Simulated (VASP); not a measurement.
# CeNi5 (P6/mmm) in VASP: relaxation of cell and atoms with PBEsol

Aim: the relaxation of cell and atoms of CeNi5 with PBEsol.

Program: VASP 6.6.1. These are calculated values, not measurements. Logs are shortened: lines on timing, memory, paths and dates and some standing lists are left out, and cuts for length are marked.

**1. The cell of the first run**

The structure is hexagonal, space group P6/mmm (No. 191). Conventional cell: a = 4.879 Å, b = 4.879 Å, c = 3.994 Å, α = 90.00°, β = 90.00°, γ = 120.00°. Ce (site symmetry 6/mmm) has 18 Ni at 2.82 to 3.15 Å within 3.7 Å. Ni (site symmetry -6m2) has 9 Ni at 2.44 to 2.82 Å and 3 Ce at 2.82 Å within 3.2 Å. Ni (site symmetry mmm) has 8 Ni at 2.44 Å and 4 Ce at 3.15 Å within 3.2 Å.

**2. Relaxation of cell and atoms, PBEsol, collinear spin, ferromagnetic start**

Input file INCAR:

```
SYSTEM = CeNi5
PREC = Accurate
ENCUT = 600
EDIFF = 1E-6
ISMEAR = 0
SIGMA = 0.1
LREAL = .False.
LASPH = .True.
NELM = 150
ALGO = Normal
ISIF = 3
LWAVE = .False.
LCHARG = .False.
ISPIN = 2
MAGMOM = 1 2 2 2 2 2
LORBIT = 11
LMAXMIX = 6
GGA = PS
IBRION = 2
NSW = 80
EDIFFG = -0.005
KPAR = 4
```

Input file KPOINTS:

```
Automatic mesh
0
Gamma
  9 9 8
  0 0 0
```

Input file POSCAR:

```
CeNi5
1.0
    4.8790000000      0.0000000000      0.0000000000
   -2.4395000000      4.2253379451      0.0000000000
    0.0000000000      0.0000000000      3.9940000000
Ce Ni
1 5
Direct
    0.0000000000      0.0000000000      0.0000000000
    0.3333333333      0.6666666667      0.0000000000
    0.6666666667      0.3333333333      0.0000000000
    0.5000000000      0.0000000000      0.5000000000
    0.5000000000      0.5000000000      0.5000000000
    0.0000000000      0.5000000000      0.5000000000
```

Potentials or basis: VASP PAW PBE potentials, release 64 (Ce, Ni).

Run with:

```
> cat potpaw_PBE.64/Ce/POTCAR potpaw_PBE.64/Ni/POTCAR > POTCAR
> mpirun -np 4 vasp_std > vasp.out
```

OUTCAR:

```text
SYSTEM = CeNi5
   PREC = Accurate
   ENCUT = 600
   EDIFF = 1E-6
   ISMEAR = 0
   LREAL = .False.
   LASPH = .True.
   NELM = 150
   ISIF = 3
   ISPIN = 2
   LORBIT = 11
   GGA = PS
   IBRION = 2
   NSW = 80
   EDIFFG = -0.005

 ion  position               nearest neighbor table
   1  0.000  0.000  0.000-   2 2.82   3 2.82   3 2.82   2 2.82   3 2.82   2 2.82
   2  0.333  0.667  0.000-   6 2.44   6 2.44   4 2.44   4 2.44   5 2.44   5 2.44   1 2.82   3 2.82
                             3 2.82   1 2.82   1 2.82   3 2.82
   3  0.667  0.333  0.000-   6 2.44   6 2.44   4 2.44   4 2.44   5 2.44   5 2.44   2 2.82   1 2.82
                             2 2.82   1 2.82   1 2.82   2 2.82
   4  0.500  0.000  0.500-   5 2.44   6 2.44   5 2.44   6 2.44   2 2.44   3 2.44   2 2.44   3 2.44

   5  0.500  0.500  0.500-   6 2.44   6 2.44   4 2.44   4 2.44   2 2.44   3 2.44   2 2.44   3 2.44

   6  0.000  0.500  0.500-   5 2.44   5 2.44   4 2.44   4 2.44   2 2.44   3 2.44   2 2.44   3 2.44

  LATTYP: Found a hexagonal cell.
 ALAT       =     4.8790000000
 C/A-ratio  =     0.8186103710

  Lattice vectors:

 A1 = (   4.8790000000,   0.0000000000,   0.0000000000)
 A2 = (  -2.4395000000,   4.2253379451,   0.0000000000)
 A3 = (   0.0000000000,   0.0000000000,   3.9940000000)

Analysis of symmetry for initial positions (statically):
=====================================================================
 Subroutine PRICEL returns:
 Original cell was already a primitive cell.

 Routine SETGRP: Setting up the symmetry group for a
 hexagonal supercell.

 Subroutine GETGRP returns: Found 24 space group operations
 (whereof 24 operations were pure point group operations)
 out of a pool of 24 trial point group operations.

The static configuration has the point symmetry D_6h.

Analysis of symmetry for dynamics (positions and initial velocities):
=====================================================================
 Subroutine PRICEL returns:
 Original cell was already a primitive cell.

 Routine SETGRP: Setting up the symmetry group for a
 hexagonal supercell.

 Subroutine GETGRP returns: Found 24 space group operations
 (whereof 24 operations were pure point group operations)
 out of a pool of 24 trial point group operations.

The dynamic configuration has the point symmetry D_6h.

Analysis of structural, dynamic, and magnetic symmetry:
=====================================================================
 Subroutine PRICEL returns:
 Original cell was already a primitive cell.

 Routine SETGRP: Setting up the symmetry group for a
 hexagonal supercell.

 Subroutine GETGRP returns: Found 24 space group operations
 (whereof 24 operations were pure point group operations)
 out of a pool of 24 trial point group operations.

The overall configuration has the point symmetry D_6h.

 Subroutine INISYM returns: Found 24 space group operations
 (whereof 24 operations are pure point group operations),
 and found     1 'primitive' translations

----------------------------------------------------------------------------------------

                                     Primitive cell

  volume of cell :      82.3380

  direct lattice vectors                    reciprocal lattice vectors
     4.879000000  0.000000000  0.000000000     0.204960033  0.118333730  0.000000000
    -2.439500000  4.225337945  0.000000000     0.000000000  0.236667460  0.000000000
     0.000000000  0.000000000  3.994000000     0.000000000  0.000000000  0.250375563

  length of vectors
     4.879000000  4.879000000  3.994000000     0.236667460  0.236667460  0.250375563

  position of ions in fractional coordinates (direct lattice)
     0.000000000  0.000000000  0.000000000
     0.333333333  0.666666667  0.000000000
     0.666666667  0.333333333  0.000000000
     0.500000000  0.000000000  0.500000000
     0.500000000  0.500000000  0.500000000
     0.000000000  0.500000000  0.500000000

[... 22 lines left out ...]
     0.000000000  0.000000000  0.031296945     0.000000000  0.000000000  0.125000000

  Length of vectors
     0.026296384  0.026296384  0.031296945

  Shift w.r.t. Gamma in fractional coordinates (k-lattice)
     0.000000000  0.000000000  0.000000000

 Subroutine IBZKPT returns following result:
 ===========================================

 Found     60 irreducible k-points:

 Following reciprocal coordinates:
            Coordinates               Weight
  0.000000  0.000000  0.000000      1.000000
  0.111111  0.000000  0.000000      6.000000
  0.222222  0.000000  0.000000      6.000000
  0.333333 -0.000000  0.000000      6.000000
  0.444444  0.000000  0.000000      6.000000
  0.111111  0.111111  0.000000      6.000000
[... 16 lines left out ...]
  0.333333  0.222222  0.125000     24.000000
  0.333333  0.333333  0.125000      4.000000
 [... further k-points ...]
   k-points           NKPTS =     60   k-points in BZ     NKDIM =     60   number of bands    NBANDS=     43
   number of dos      NEDOS =    301   number of ions     NIONS =      6
   total plane-waves  NPLWV =  51200
   dimension x,y,z NGX =    40 NGY =   40 NGZ =   32
   dimension x,y,z NGXF=    80 NGYF=   80 NGZF=   64
   ions per type =               1   5
   NGX,Y,Z   is equivalent  to a cutoff of  13.63, 13.63, 13.32 a.u.
   NGXF,Y,Z  is equivalent  to a cutoff of  27.26, 27.26, 26.64 a.u.
 SYSTEM =  CeNi5
   PREC   = accura    normal or accurate (medium, high low for compatibility)
   ISTART =      0    job   : 0-new  1-cont  2-samecut
   ICHARG =      2    charge: 1-file 2-atom 10-const
   ISPIN  =      2    spin polarized calculation?
   LNONCOLLINEAR =      F non collinear calculations
   LSORBIT =      F    spin-orbit coupling
   LASPH  =      T    aspherical Exc in radial PAW
   ENCUT  =  600.0 eV  44.10 Ry    6.64 a.u.   9.74  9.74  7.98*2*pi/ulx,y,z
   NELM   =    150;   NELMIN=  2; NELMDL= -5     # of ELM steps
   EDIFF  = 0.1E-05   stopping-criterion for ELM
   LREAL  =      F    real-space projection
   EDIFFG = -.5E-02   stopping-criterion for IOM
   NSW    =     80    number of steps for IOM
   IBRION =      2    ionic relax: 0-MD 1-quasi-New 2-CG
   NFREE  =      1    steps in history (QN), initial steepest desc. (CG)
   ISIF   =      3    stress and relaxation
   ISYM   =      2    0-nonsym 1-usesym 2-fastsym
   POTIM  = 0.5000    time-step for ionic-motion
   TEBEG  =    0.0;   TEEND  =   0.0 temperature during run
   PSTRESS=    0.0 pullay stress
   NELECT =      62.0000    total number of electrons
   NUPDOWN=      -1.0000    fix difference up-down
   EMIN   =  10.00;   EMAX   =-10.00  energy-range for DOS
   EFERMI =   0.00;   METHOD = LEGACY
   ISMEAR =     0;   SIGMA  =   0.10  broadening in eV -4-tet -1-fermi 0-gaus
   EFERMI_NEDOS =   21; number of points for ismear=-14 and -15
   IALGO  =     38    algorithm
   IMIX   =      4    mixing-type and parameters
     AMIX     =   0.40;   BMIX     =  1.00
     AMIX_MAG =   1.60;   BMIX_MAG =  1.00
  volume/ion in A,a.u.               =      13.72        92.61
  Fermi-wavevector in a.u.,A,eV,Ry     =   1.489379  2.814519 30.181129  2.218250
  Thomas-Fermi vector in A             =   2.602295
   LORBIT       =     11    0 simple, 1 ext, 2 COOP (PROOUT), +10 PAW based schemes
   GGA     = PS    functional components
   LHFCALC =     F    Hartree Fock is set to
   AEXX    =    0.0000 exact exchange contribution
   IVDW    =     0    specifies the selected vdW correction
   LEPSILON=     F    determine dielectric tensor
   LRPA    =     F    only Hartree local field effects (RPA)
 conjugate gradient relaxation of ions
 spin polarized calculation
 Gauss-broadening in eV      SIGMA  =   0.10
  energy-cutoff  :      600.00
  volume of cell :       82.34
 maximum number of plane-waves:      2766
 NGX is ok and might be reduce to    40
   NGX = 19   NGY = 19   NGZ = 15

--------------------------------------- Ionic step        1  -------------------------------------------

 number of electron      61.9999983 magnetization      10.7820427

 number of electron      61.9999982 magnetization       0.7774357

 Free energy of the ion-electron system (eV)
  ---------------------------------------------------
  ext. energy  EPLUGINS =         0.00000000
  ---------------------------------------------------
  free energy    TOTEN  =       -39.18748859 eV

  energy without entropy =      -39.15774817  energy(sigma->0) =      -39.17261838

------------------------ aborting loop because EDIFF is reached ----------------------------------------

  FORCE on cell =-STRESS in cart. coord.  units (eV):
  Direction    XX          YY          ZZ          XY          YZ          ZX
  --------------------------------------------------------------------------------------
  -------------------------------------------------------------------------------------
  Total       -1.5901434     -1.5901434     -1.8565092      0.0000000      0.0000000      0.0000000
  in kB      -30.9418698    -30.9418698    -36.1249579      0.0000000      0.0000000      0.0000000
  external PRESSURE =     -32.6695658 kB  Pullay stress =       0.0000000 kB
[... 187 lines left out ...]
--------------------------------------- Ionic step        6  -------------------------------------------

 number of electron      61.9999974 magnetization       0.7312201

 Free energy of the ion-electron system (eV)
  ---------------------------------------------------
  ext. energy  EPLUGINS =         0.00000000
  ---------------------------------------------------
  free energy    TOTEN  =       -39.26866808 eV

  energy without entropy =      -39.23940046  energy(sigma->0) =      -39.25403427

 E-fermi :   9.4473     XC(G=0): -12.9074

 val. band max:        9.4431289964   @ k =   0.1111   0.0000   0.5000
 cond. band min:       9.4493623723   @ k =   0.2222   0.1111   0.2500
 fundamental gap:      0.0062333759
 Fermi energy:         9.4472689992

 spin component 1

 k-point     1 :       0.0000    0.0000    0.0000
  band No.  band energies     occupation
      1     -24.6934      1.00000
      2      -7.6047      1.00000
      3      -7.6047      1.00000
      4      -7.2904      1.00000
      5       1.5627      1.00000
      6       4.9656      1.00000
[... 1093 lines left out ...]
     42      11.8554      0.00000
     43      12.8768      0.00000

 [... further k-points ...]

 spin component 2

 k-point     1 :       0.0000    0.0000    0.0000
  band No.  band energies     occupation
      1     -24.7726      1.00000
      2      -7.6758      1.00000
      3      -7.6758      1.00000
      4      -7.3660      1.00000
      5       1.5545      1.00000
      6       5.0659      1.00000
[... 1128 lines left out ...]
  FREE ENERGIE OF THE ION-ELECTRON SYSTEM (eV)
  ---------------------------------------------------
  free  energy   TOTEN  =       -39.2686680808 eV

  energy  without entropy=      -39.2394004604  energy(sigma->0) =      -39.25403427

 reached required accuracy - stopping structural energy minimisation

 total charge

# of ion       s       p       d       f       tot
--------------------------------------------------
    1        2.052   5.670   1.030   0.979   9.731
    2        0.568   0.488   8.385   0.000   9.441
    3        0.568   0.488   8.385   0.000   9.441
    4        0.558   0.512   8.347   0.000   9.417
    5        0.558   0.512   8.347   0.000   9.417
    6        0.558   0.512   8.347   0.000   9.417
--------------------------------------------------
tot          4.863   8.183  42.840   0.979  56.865

 magnetization (x)

# of ion       s       p       d       f       tot
--------------------------------------------------
    1       -0.001  -0.003  -0.032  -0.128  -0.164
    2       -0.002  -0.009   0.162   0.000   0.151
    3       -0.002  -0.009   0.162   0.000   0.151
    4       -0.001  -0.007   0.224   0.000   0.216
    5       -0.001  -0.007   0.224   0.000   0.216
    6       -0.001  -0.007   0.224   0.000   0.216
--------------------------------------------------
tot         -0.009  -0.043   0.965  -0.128   0.785
```

It took 22 min on 4 MPI ranks of Intel Xeon Platinum 8488C (Sapphire Rapids), shared host; peak memory 0.56 GiB.

Results:

```yaml
Free_energy: -39.2687 eV
Relaxed_volume: 13.11 Å³/atom
Relaxed_cell: a = 4.805 Å, b = 4.805 Å, c = 3.934 Å, α = 90.00°, β = 90.00°, γ = 120.00°
Space_group_after_relaxing_to_0.05_Å: P6/mmm (No. 191)
Energy_gained_by_relaxing: 13.5 meV/atom
Ionic_steps: 6
Pressure_after_relaxing: 0.0 GPa
Net_moment: 0.73 μB per cell
Site_moments: Ce -0.16; Ni +0.15, +0.22 μB
Valence_electrons_inside_the_program's_atomic_spheres: Ce 9.73; Ni 9.44, 9.42
```

The path:
| step | energy change (eV) | largest force (eV/Å) | pressure (GPa) | volume (Å³) |
| --- | --- | --- | --- | --- |
| 1 | 0.0000 | 0.0000 | -3.27 | 82.34 |
| 2 | -0.0805 | 0.0000 | -0.65 | 79.05 |
| 3 | -0.0809 | 0.0000 | -0.26 | 78.91 |
| 4 | -0.0811 | 0.0000 | -0.33 | 78.87 |
| 5 | -0.0811 | 0.0000 | -0.23 | 78.84 |
| 6 | -0.0812 | 0.0000 | 0.03 | 78.66 |

Final structure:
```cif
data_structure
_symmetry_space_group_name_H-M 'P 1'
_symmetry_Int_Tables_number 1
_cell_length_a 4.8049
_cell_length_b 4.8049
_cell_length_c 3.9345
_cell_angle_alpha 90.000
_cell_angle_beta 90.000
_cell_angle_gamma 120.000
_cell_volume 78.66
loop_
_atom_site_label
_atom_site_type_symbol
_atom_site_fract_x
_atom_site_fract_y
_atom_site_fract_z
_atom_site_occupancy
Ce1 Ce 0.00000 0.00000 0.00000 1
Ni1 Ni 0.33333 0.66667 0.00000 1
Ni2 Ni 0.66667 0.33333 0.00000 1
Ni3 Ni 0.50000 0.00000 0.50000 1
Ni4 Ni 0.50000 0.50000 0.50000 1
Ni5 Ni 0.00000 0.50000 0.50000 1
```

Caveat: the magnetic or orbital state may not be the lowest; the PAW data sets were made with another functional, which shifts forces and pressure a little; spin-orbit coupling is left out, which moves the levels of the heavy elements; without U or exact exchange the f levels are misplaced, which can shift volumes.
